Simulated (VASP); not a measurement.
# RbAu (Pm-3m) in VASP: notebook, part 2 of 2

VASP 6.6.1. Earlier steps stand in the parts before.

**4. Single point, PBE**

The input, INCAR:

```
PREC = Accurate
ENCUT = 200
EDIFF = 1E-6
ISMEAR = -1
SIGMA = 0.1
LREAL = False
LASPH = True
NELM = 100
ALGO = Normal
ISIF = 2
LWAVE = False
LCHARG = False
GGA = PE
ADDGRID = False
```

The input, KPOINTS:

```
Automatic mesh
0
Gamma
  2 2 2
```

The input, POSCAR:

```
RbAu
1.0
    4.0980000000      0.0000000000      0.0000000000
    0.0000000000      4.0980000000      0.0000000000
    0.0000000000      0.0000000000      4.0980000000
Au Rb
1 1
Direct
    0.0000000000      0.0000000000      0.0000000000
    0.5000000000      0.5000000000      0.5000000000
```

Potentials or basis: VASP PAW PBE potentials, release 64 (Au, Rb_sv).

Command:

```sh
$ cat potpaw_PBE.64/Au/POTCAR potpaw_PBE.64/Rb_sv/POTCAR > POTCAR
$ mpirun -np 1 vasp_std > vasp.out
```

OUTCAR:

```text
PREC = Accurate
   ENCUT = 200
   EDIFF = 1E-6
   ISMEAR = -1
   LREAL = False
   LASPH = True
   NELM = 100
   ISIF = 2
   GGA = PE

 Found      4 irreducible k-points:

 Following reciprocal coordinates:
            Coordinates               Weight
  0.000000  0.000000  0.000000      1.000000
  0.500000  0.000000  0.000000      3.000000
  0.500000  0.500000  0.000000      3.000000
  0.500000  0.500000  0.500000      1.000000
   k-points           NKPTS =      4   k-points in BZ     NKDIM =      4   number of bands    NBANDS=     14
   number of dos      NEDOS =    301   number of ions     NIONS =      2
   total plane-waves  NPLWV =   8000
   dimension x,y,z NGX =    20 NGY =   20 NGZ =   20
   dimension x,y,z NGXF=    40 NGYF=   40 NGZF=   40
   ions per type =               1   1
   NGX,Y,Z   is equivalent  to a cutoff of   8.11,  8.11,  8.11 a.u.
   NGXF,Y,Z  is equivalent  to a cutoff of  16.23, 16.23, 16.23 a.u.
 SYSTEM =  unknown system
   PREC   = accura    normal or accurate (medium, high low for compatibility)
   ISTART =      0    job   : 0-new  1-cont  2-samecut
   ICHARG =      2    charge: 1-file 2-atom 10-const
   ISPIN  =      1    spin polarized calculation?
   LNONCOLLINEAR =      F non collinear calculations
   LSORBIT =      F    spin-orbit coupling
   LASPH  =      T    aspherical Exc in radial PAW
   ENCUT  =  200.0 eV  14.70 Ry    3.83 a.u.   4.73  4.73  4.73*2*pi/ulx,y,z
   NELM   =    100;   NELMIN=  2; NELMDL= -5     # of ELM steps
   EDIFF  = 0.1E-05   stopping-criterion for ELM
   LREAL  =      F    real-space projection
   EDIFFG = 0.1E-04   stopping-criterion for IOM
   NSW    =      0    number of steps for IOM
   IBRION =     -1    ionic relax: 0-MD 1-quasi-New 2-CG
   NFREE  =      0    steps in history (QN), initial steepest desc. (CG)
   ISIF   =      2    stress and relaxation
   ISYM   =      2    0-nonsym 1-usesym 2-fastsym
   POTIM  = 0.5000    time-step for ionic-motion
   TEBEG  =    0.0;   TEEND  =   0.0 temperature during run
   PSTRESS=    0.0 pullay stress
   NELECT =      20.0000    total number of electrons
   NUPDOWN=      -1.0000    fix difference up-down
   EMIN   =  10.00;   EMAX   =-10.00  energy-range for DOS
   EFERMI =   0.00;   METHOD = LEGACY
   ISMEAR =    -1;   SIGMA  =   0.10  broadening in eV -4-tet -1-fermi 0-gaus
   EFERMI_NEDOS =   21; number of points for ismear=-14 and -15
   IALGO  =     38    algorithm
   IMIX   =      4    mixing-type and parameters
     AMIX     =   0.40;   BMIX     =  1.00
     AMIX_MAG =   1.60;   BMIX_MAG =  1.00
  volume/ion in A,a.u.               =      34.41       232.21
  Fermi-wavevector in a.u.,A,eV,Ry     =   1.084375  2.049172 15.998674  1.175869
  Thomas-Fermi vector in A             =   2.220464
   LORBIT       =      0    0 simple, 1 ext, 2 COOP (PROOUT), +10 PAW based schemes
   GGA     = PE    functional components
   LHFCALC =     F    Hartree Fock is set to
   AEXX    =    0.0000 exact exchange contribution
   IVDW    =     0    specifies the selected vdW correction
   LEPSILON=     F    determine dielectric tensor
   LRPA    =     F    only Hartree local field effects (RPA)
 non-spin polarized calculation
  energy-cutoff  :      200.00
  volume of cell :       68.82
 maximum number of plane-waves:       466
 NGX is ok and might be reduce to    20
   NGX =  9   NGY =  9   NGZ =  9

 number of electron      19.9999951 magnetization

 Free energy of the ion-electron system (eV)
  ---------------------------------------------------
  ext. energy  EPLUGINS =         0.00000000
  ---------------------------------------------------
  free energy    TOTEN  =        -4.06236427 eV

  energy without entropy =       -4.01278047  energy(sigma->0) =       -4.03757237

 E-fermi :   2.1186     XC(G=0):  -8.4401

 val. band max:        2.1043260937   @ k =   0.5000   0.5000   0.5000
 cond. band min:       2.2884020410   @ k =   0.5000   0.0000   0.0000
 fundamental gap:      0.1840759473
 Fermi energy:         2.1186326007

 k-point     1 :       0.0000    0.0000    0.0000
  band No.  band energies     occupation
      1     -25.0909      2.00000
      2      -9.0747      2.00000
      3      -9.0747      2.00000
      4      -9.0747      2.00000
      5      -1.8575      2.00000
      6      -0.9004      2.00000
      7      -0.9004      2.00000
      8      -0.3958      2.00000
      9      -0.3958      2.00000
     10      -0.3958      2.00000
     11       6.6966      0.00000
     12       6.6966      0.00000
     13       8.4016      0.00000
     14       8.4016      0.00000
[... 37 lines left out ...]
      1     -25.0276      2.00000
      2      -9.3561      2.00000
      3      -9.3561      2.00000
      4      -9.3561      2.00000
      5      -0.5614      2.00000
      6      -0.5614      2.00000
      7      -0.5614      2.00000
      8      -0.0851      2.00000
      9      -0.0851      2.00000
     10       2.1043      1.07141
     11       3.6912      0.00000
     12       3.6912      0.00000
     13       3.6912      0.00000
     14      10.2528      0.00000

------------------------ aborting loop because EDIFF is reached ----------------------------------------

  FORCE on cell =-STRESS in cart. coord.  units (eV):
  Direction    XX          YY          ZZ          XY          YZ          ZX
  --------------------------------------------------------------------------------------
  -------------------------------------------------------------------------------------
  Total       -1.2582843     -1.2582843     -1.2582843      0.0000000      0.0000000      0.0000000
  in kB      -29.2936498    -29.2936498    -29.2936498      0.0000000      0.0000000      0.0000000
  external PRESSURE =     -29.2936498 kB  Pullay stress =       0.0000000 kB

 VOLUME and BASIS-vectors are now :
 -----------------------------------------------------------------------------
  energy-cutoff  :      200.00
  volume of cell :       68.82
      direct lattice vectors                 reciprocal lattice vectors
     4.098000000  0.000000000  0.000000000     0.244021474  0.000000000  0.000000000
     0.000000000  4.098000000  0.000000000     0.000000000  0.244021474  0.000000000
     0.000000000  0.000000000  4.098000000     0.000000000  0.000000000  0.244021474

 POSITION                                       TOTAL-FORCE (eV/Angst)
 -----------------------------------------------------------------------------------
      0.00000      0.00000      0.00000         0.000000      0.000000      0.000000
      2.04900      2.04900      2.04900         0.000000      0.000000      0.000000
 -----------------------------------------------------------------------------------
    total drift:                                0.000000      0.000000      0.000000

  FREE ENERGIE OF THE ION-ELECTRON SYSTEM (eV)
  ---------------------------------------------------
  free  energy   TOTEN  =        -4.0623642740 eV

  energy  without entropy=       -4.0127804729  energy(sigma->0) =       -4.03757237
```

stdout:

```text
POSCAR found type information on POSCAR AuRb
 POSCAR found :  2 types and       2 ions
 scaLAPACK will be used
 LDA part: xc-table for (Slater+PW92), standard interpolation
 POSCAR, INCAR and KPOINTS ok, starting setup
 FFT: planning ... GRIDC
 FFT: planning ... GRID_SOFT
 FFT: planning ... GRID
 WAVECAR not read
 entering main loop
```

It took 2.8 s on 1 thread of Intel Xeon Platinum 8488C (Sapphire Rapids), shared host; peak memory 0.12 GiB.

The run converged, but a check on its numbers failed (symmetry, net force, bounds or a known fault of this set-up), so they aren't taken as properties of the crystal.

Caveat: the k mesh is coarse (spacing up to 0.77 Å⁻¹), so the values aren't converged; the cutoff lies under the usual one of these potentials, so the numbers hold a large basis-set error; spin-orbit coupling is left out, which moves the levels of the heavy elements.

**5. Single point, PBE**

Edit INCAR of step 4 so:

```diff
@@ -1,3 +1,3 @@
 PREC = Accurate
-ENCUT = 200
+ENCUT = 250
 EDIFF = 1E-6
```

KPOINTS is that of step 4.

POSCAR is that of step 4.

Command:

```sh
$ cat potpaw_PBE.64/Au/POTCAR potpaw_PBE.64/Rb_sv/POTCAR > POTCAR
$ mpirun -np 1 vasp_std > vasp.out
```

Wall time 3 s (1 thread of Intel Xeon Platinum 8488C (Sapphire Rapids), shared host); peak memory 0.13 GiB.

These settings aren't checked as converged: the numbers below hold their error.

Results:

* Free energy: -4.1135 eV
* Band gap on the k mesh: 0.18 eV, indirect (least direct gap 1.59 eV)

Caveat: the k mesh is coarse (spacing up to 0.77 Å⁻¹), so the values aren't converged; the cutoff is under 1.25 times the usual one of these potentials, so pressure, stress and relaxed cells hold a basis-set (Pulay) error; spin-orbit coupling is left out, which moves the levels of the heavy elements.

**6. Single point, PBE**

Edit INCAR of step 5 so:

```diff
@@ -1,3 +1,3 @@
 PREC = Accurate
-ENCUT = 250
+ENCUT = 350
 EDIFF = 1E-6
```

KPOINTS is that of step 5.

POSCAR is that of step 5.

Potentials or basis: VASP PAW PBE potentials, release 64 (Au, Rb_sv).

Command:

```sh
$ cat potpaw_PBE.64/Au/POTCAR potpaw_PBE.64/Rb_sv/POTCAR > POTCAR
$ mpirun -np 1 vasp_std > vasp.out
```

Wall time 3.4 s (1 thread of Intel Xeon Platinum 8488C (Sapphire Rapids), shared host); peak memory 0.14 GiB.

These settings aren't checked as converged: the numbers below hold their error.

Results:

```
Free energy            : -4.0996 eV
Pressure               : 3.0 GPa
Band gap on the k mesh : 0.18 eV, indirect (least direct gap 1.59 eV)
```

Caveat: the k mesh is coarse (spacing up to 0.77 Å⁻¹), so the values aren't converged; spin-orbit coupling is left out, which moves the levels of the heavy elements.
